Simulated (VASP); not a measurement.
# AlV (Cmmm) in VASP: further runs

AlV is run at these levels: PBEsol; tasks: single point.

Everything below comes from runs of VASP 6.6.1. Logs are shortened: lines on timing, memory, paths and dates and some standing lists are left out, and cuts for length are marked.

### 1 The cell of the first run

The structure is orthorhombic, space group Cmmm (No. 65). The conventional cell has a = 3.421 Å, b = 3.947 Å, c = 4.057 Å, α = 90.00°, β = 90.00°, γ = 90.00°. Al (site symmetry mmm) has 6 Al at 2.61 to 3.42 Å and 8 V at 2.65 to 2.83 Å within 3.5 Å. Within 3.5 Å of V (site symmetry mmm) lie 6 V at 2.61 to 3.42 Å and 8 Al at 2.65 to 2.83 Å.

### 2 Single point, PBEsol (uniaxial strain along a: -2.0 %)

INCAR

```
SYSTEM = AlV
ALGO = Fast
EDIFF = 1E-6
ENCUT = 520
GGA = PS
ISIF = 2
ISMEAR = 0
LASPH = .TRUE.
LCHARG = .FALSE.
LREAL = .FALSE.
LWAVE = .FALSE.
NBANDS = 24
NELM = 60
PREC = Accurate
SIGMA = 0.1
```

KPOINTS

```
k-points
0
G
  12 10 10
  0 0 0
```

POSCAR

```
AlV
1.0
    3.4213897583      0.0000000000      0.0000000000
    0.0000000000      3.9473545327      0.0000000000
    0.0000000000      0.0000000000      4.0572529798
Al V
2 2
Direct
    0.0000000000      0.0000000000      0.0000000000
    0.5000000000      0.5000000000      0.0000000000
    0.5000000000      0.0000000000      0.5000000000
    0.0000000000      0.5000000000      0.5000000000
```

Potentials or basis: VASP PAW PBE potentials, release 64 (Al, V_sv).

The run is started by

```
$ cat potpaw_PBE.64/Al/POTCAR potpaw_PBE.64/V_sv/POTCAR > POTCAR
$ mpirun -np 1 vasp_std > vasp.out
```

OUTCAR:

```text
SYSTEM = AlV
   EDIFF = 1E-6
   ENCUT = 520
   GGA = PS
   ISIF = 2
   ISMEAR = 0
   LASPH = .TRUE.
   LREAL = .FALSE.
   NELM = 60
   PREC = Accurate

 ion  position               nearest neighbor table
   1  0.000  0.000  0.000-   2 2.61   2 2.61   2 2.61   2 2.61   3 2.65   3 2.65   3 2.65   3 2.65
                             4 2.83   4 2.83   4 2.83   4 2.83
   2  0.500  0.500  0.000-   1 2.61   1 2.61   1 2.61   1 2.61   4 2.65   4 2.65   4 2.65   4 2.65
                             3 2.83   3 2.83   3 2.83   3 2.83
   3  0.500  0.000  0.500-   4 2.61   4 2.61   4 2.61   4 2.61   1 2.65   1 2.65   1 2.65   1 2.65
                             2 2.83   2 2.83   2 2.83   2 2.83
   4  0.000  0.500  0.500-   3 2.61   3 2.61   3 2.61   3 2.61   2 2.65   2 2.65   2 2.65   2 2.65
                             1 2.83   1 2.83   1 2.83   1 2.83

  LATTYP: Found a simple orthorhombic cell.
 ALAT       =     3.4213897583
 B/A-ratio  =     1.1537284003
 C/A-ratio  =     1.1858493964

  Lattice vectors:

 A1 = (   3.4213897583,   0.0000000000,   0.0000000000)
 A2 = (   0.0000000000,   3.9473545327,   0.0000000000)
 A3 = (   0.0000000000,   0.0000000000,   4.0572529798)

Analysis of symmetry for initial positions (statically):
=====================================================================
 Subroutine PRICEL returns following result:

  LATTYP: Found a base centered orthorhombic cell.
 ALAT       =     3.4213897583
 B/A-ratio  =     1.1537284003
 C/A-ratio  =     1.1858493964

  Lattice vectors:

 A1 = (   1.7106948792,  -1.9736772663,   0.0000000000)
 A2 = (   1.7106948792,   1.9736772663,   0.0000000000)
 A3 = (   0.0000000000,   0.0000000000,   4.0572529798)

   2 primitive cells build up your supercell.

 Routine SETGRP: Setting up the symmetry group for a
 simple orthorhombic supercell.

 Subroutine GETGRP returns: Found  8 space group operations
 (whereof  8 operations were pure point group operations)
 out of a pool of  8 trial point group operations.

The static configuration has the point symmetry D_2h.

Analysis of symmetry for dynamics (positions and initial velocities):
=====================================================================
 Subroutine PRICEL returns following result:

  LATTYP: Found a base centered orthorhombic cell.
 ALAT       =     3.4213897583
 B/A-ratio  =     1.1537284003
[... 114 lines left out ...]
   LASPH  =      T    aspherical Exc in radial PAW
   ENCUT  =  520.0 eV  38.22 Ry    6.18 a.u.   6.36  7.34  7.54*2*pi/ulx,y,z
   NELM   =     60;   NELMIN=  2; NELMDL= -5     # of ELM steps
   EDIFF  = 0.1E-05   stopping-criterion for ELM
   LREAL  =      F    real-space projection
   EDIFFG = 0.1E-04   stopping-criterion for IOM
   NSW    =      0    number of steps for IOM
   IBRION =     -1    ionic relax: 0-MD 1-quasi-New 2-CG
   NFREE  =      0    steps in history (QN), initial steepest desc. (CG)
   ISIF   =      2    stress and relaxation
   ISYM   =      2    0-nonsym 1-usesym 2-fastsym
   POTIM  = 0.5000    time-step for ionic-motion
   TEBEG  =    0.0;   TEEND  =   0.0 temperature during run
   PSTRESS=    0.0 pullay stress
   NELECT =      32.0000    total number of electrons
   NUPDOWN=      -1.0000    fix difference up-down
   EMIN   =  10.00;   EMAX   =-10.00  energy-range for DOS
   EFERMI =   0.00;   METHOD = LEGACY
   ISMEAR =     0;   SIGMA  =   0.10  broadening in eV -4-tet -1-fermi 0-gaus
   EFERMI_NEDOS =   21; number of points for ismear=-14 and -15
   IALGO  =     68    algorithm
   IMIX   =      4    mixing-type and parameters
     AMIX     =   0.40;   BMIX     =  1.00
     AMIX_MAG =   1.60;   BMIX_MAG =  1.00
  volume/ion in A,a.u.               =      13.70        92.44
  Fermi-wavevector in a.u.,A,eV,Ry     =   1.368394  2.585890 25.476947  1.872503
  Thomas-Fermi vector in A             =   2.494362
   LORBIT       =      0    0 simple, 1 ext, 2 COOP (PROOUT), +10 PAW based schemes
   GGA     = PS    functional components
   LHFCALC =     F    Hartree Fock is set to
   AEXX    =    0.0000 exact exchange contribution
   IVDW    =     0    specifies the selected vdW correction
   LEPSILON=     F    determine dielectric tensor
   LRPA    =     F    only Hartree local field effects (RPA)
 non-spin polarized calculation
 RMM-DIIS sequential band-by-band and
 Gauss-broadening in eV      SIGMA  =   0.10
  energy-cutoff  :      520.00
  volume of cell :       54.79
 maximum number of plane-waves:      1498
 NGX is ok and might be reduce to    28
   NGX = 13   NGY = 15   NGZ = 15

 number of electron      32.0000002 magnetization

 Free energy of the ion-electron system (eV)
  ---------------------------------------------------
  ext. energy  EPLUGINS =         0.00000000
  ---------------------------------------------------
  free energy    TOTEN  =       -28.28918943 eV

  energy without entropy =      -28.27697848  energy(sigma->0) =      -28.28308395

 E-fermi :   9.6363     XC(G=0): -11.9470

 val. band max:        9.6328462946   @ k =   0.0000   0.4000   0.5000
 cond. band min:       9.6373736244   @ k =   0.4167   0.0000   0.2000
 fundamental gap:      0.0045273298
 Fermi energy:         9.6363004779

 k-point     1 :       0.0000    0.0000    0.0000
  band No.  band energies     occupation
      1     -54.1107      2.00000
      2     -53.9514      2.00000
      3     -28.2545      2.00000
      4     -28.1871      2.00000
      5     -28.1603      2.00000
      6     -28.0453      2.00000
[... 637 lines left out ...]
     23      14.1984      0.00000
     24      15.0702      0.00000

 [... further k-points ...]

------------------------ aborting loop because EDIFF is reached ----------------------------------------

  FORCE on cell =-STRESS in cart. coord.  units (eV):
  Direction    XX          YY          ZZ          XY          YZ          ZX
  --------------------------------------------------------------------------------------
  -------------------------------------------------------------------------------------
  Total        0.9562110      0.5186428      0.2966616      0.0000000      0.0000000      0.0000000
  in kB       27.9591226     15.1648526      8.6742331      0.0000000      0.0000000      0.0000000
  external PRESSURE =      17.2660694 kB  Pullay stress =       0.0000000 kB

 VOLUME and BASIS-vectors are now :
 -----------------------------------------------------------------------------
  energy-cutoff  :      520.00
  volume of cell :       54.79
      direct lattice vectors                 reciprocal lattice vectors
     3.421389758  0.000000000  0.000000000     0.292278890  0.000000000  0.000000000
     0.000000000  3.947354533  0.000000000     0.000000000  0.253334225  0.000000000
     0.000000000  0.000000000  4.057252980     0.000000000  0.000000000  0.246472183

 POSITION                                       TOTAL-FORCE (eV/Angst)
 -----------------------------------------------------------------------------------
      0.00000      0.00000      0.00000         0.000000     -0.000000      0.000000
      1.71069      1.97368      0.00000        -0.000000      0.000000      0.000000
      1.71069      0.00000      2.02863         0.000000     -0.000000     -0.000000
      0.00000      1.97368      2.02863         0.000000     -0.000000     -0.000000
 -----------------------------------------------------------------------------------
    total drift:                                0.000000      0.000000      0.000000

  FREE ENERGIE OF THE ION-ELECTRON SYSTEM (eV)
  ---------------------------------------------------
  free  energy   TOTEN  =       -28.2891894277 eV

  energy  without entropy=      -28.2769784752  energy(sigma->0) =      -28.28308395
```

OSZICAR:

```text
N       E                     dE             d eps       ncg     rms          rms(c)
DAV:   1     0.347597460141E+03    0.34760E+03   -0.17859E+04 12656   0.135E+03
DAV:   2    -0.198314225871E+02   -0.36743E+03   -0.35593E+03 12376   0.436E+02
DAV:   3    -0.323017342744E+02   -0.12470E+02   -0.11854E+02 15704   0.876E+01
DAV:   4    -0.325030115932E+02   -0.20128E+00   -0.20098E+00 13344   0.111E+01
DAV:   5    -0.325065527641E+02   -0.35412E-02   -0.35406E-02 15288   0.149E+00    0.278E+01
RMM:   6    -0.292619081483E+02    0.32446E+01   -0.31813E+01 12586   0.407E+01    0.683E+00
RMM:   7    -0.283390238805E+02    0.92288E+00   -0.34789E+00 12233   0.157E+01    0.421E+00
RMM:   8    -0.282969867150E+02    0.42037E-01   -0.56615E-01 13496   0.338E+00    0.710E-01
RMM:   9    -0.282893725093E+02    0.76142E-02   -0.93470E-02 14049   0.146E+00    0.428E-01
RMM:  10    -0.282891564050E+02    0.21610E-03   -0.15294E-02 14677   0.687E-01    0.201E-01
RMM:  11    -0.282891821143E+02   -0.25709E-04   -0.16093E-03 14202   0.293E-01    0.124E-01
RMM:  12    -0.282891961006E+02   -0.13986E-04   -0.48693E-04 14559   0.151E-01    0.561E-02
RMM:  13    -0.282892025233E+02   -0.64227E-05   -0.25222E-04 12977   0.132E-01    0.478E-02
RMM:  14    -0.282891875850E+02    0.14938E-04   -0.78991E-05 13110   0.777E-02    0.157E-02
RMM:  15    -0.282891891351E+02   -0.15501E-05   -0.16427E-05 13768   0.272E-02    0.213E-02
RMM:  16    -0.282891894277E+02   -0.29261E-06   -0.18936E-06  8846   0.105E-02
   1 F= -.28289189E+02 E0= -.28283084E+02  d E =-.122110E-01
```

Run time: 7.6 min. Hardware: 1 thread of Intel Xeon 8259CL, shared host; peak memory 0.38 GiB.

What came out:

| Quantity | Value |
| --- | --- |
| Free energy | -28.2892 eV |
| Pressure | 1.7 GPa |
| Band gap on the k mesh | zero (bands 16 and 17 overlap by 2.16 eV) |

Stress tensor (GPa, compression positive):
```
2.80 0.00 0.00
0.00 1.52 0.00
0.00 0.00 0.87
```

Caveat: the cell differs from its parent crystal (uniaxial strain along a: -2.0 %); the PAW data sets were made with another functional, which shifts forces and pressure a little.

### 3 Single point, PBEsol (uniaxial strain along a: -2.0 %, then relaxed in part)

INCAR

```
PREC = Accurate
ENCUT = 520
EDIFF = 1E-6
ISMEAR = 0
SIGMA = 0.1
LREAL = F
LASPH = T
NELM = 100
ALGO = Fast
ISIF = 2
LWAVE = F
LCHARG = T
GGA = PS
LELF = T
LVHAR = T
NBANDS = 24
```

KPOINTS

```
Automatic mesh
0
Gamma
  12 10 10
```

Changes to POSCAR since step 2:

```diff
@@ -3,4 +3,4 @@
     3.4213897583      0.0000000000      0.0000000000
-    0.0000000000      3.9473545327      0.0000000000
-    0.0000000000      0.0000000000      4.0572529798
+    0.0000000000      3.9644194100      0.0000000000
+    0.0000000000      0.0000000000      4.0632204889
 Al V
```

Potentials or basis: VASP PAW PBE potentials, release 64 (Al, V_sv).

The run is started by

```
$ cat potpaw_PBE.64/Al/POTCAR potpaw_PBE.64/V_sv/POTCAR > POTCAR
$ mpirun -np 1 vasp_std > vasp.out
```

It took 7.7 min on 1 thread of Intel Xeon 8259CL, shared host; peak memory 0.38 GiB.

Results (log left out):

```
Free energy            : -28.2908 eV
Pressure               : 0.8 GPa
Band gap on the k mesh : zero (bands 16 and 17 overlap by 2.13 eV)
```

Stress tensor (GPa, compression positive):
```
1.99 0.00 0.00
0.00 0.23 0.00
0.00 0.00 0.19
```

Levels at points of the mesh, in eV from the Fermi level:
| k point | band 12 | band 13 | band 14 | band 15 | band 16 | band 17 | band 18 | band 19 | band 20 | band 21 |
| --- | --- | --- | --- | --- | --- | --- | --- | --- | --- | --- |
| (0.00, 0.00, 0.00) | -1.49 | -1.47 | -1.36 | -1.33 | -1.04 | -0.63 | 1.37 | 1.42 | 1.81 | 2.50 |
| (0.50, 0.00, 0.00) | -1.84 | -1.45 | -1.45 | -0.96 | -0.96 | 0.15 | 0.15 | 1.62 | 1.62 | 3.25 |
| (0.00, 0.50, 0.00) | -1.70 | -1.52 | -1.52 | 0.10 | 0.10 | 0.31 | 0.31 | 0.66 | 0.66 | 4.29 |
| (0.50, 0.50, 0.00) | -4.49 | -2.58 | -2.58 | -1.20 | -1.20 | 1.43 | 1.43 | 1.86 | 1.86 | 4.57 |
| (0.00, 0.00, 0.50) | -3.18 | -1.78 | -1.37 | -0.60 | 1.20 | 1.23 | 1.38 | 1.65 | 2.53 | 3.20 |
| (0.50, 0.00, 0.50) | -3.14 | -1.13 | -1.13 | -0.25 | -0.25 | 0.31 | 0.31 | 0.56 | 0.56 | 1.78 |
| (0.00, 0.50, 0.50) | -3.81 | -0.46 | -0.46 | 0.19 | 0.19 | 0.43 | 0.43 | 0.75 | 0.75 | 1.13 |
| (0.50, 0.50, 0.50) | -3.53 | -1.94 | -1.94 | -1.16 | -1.16 | 0.29 | 0.29 | 1.45 | 1.45 | 1.71 |

Caveat: the cell differs from its parent crystal (uniaxial strain along a: -2.0 %, then relaxed in part); the PAW data sets were made with another functional, which shifts forces and pressure a little.

(Continued in part 2 of 2.)
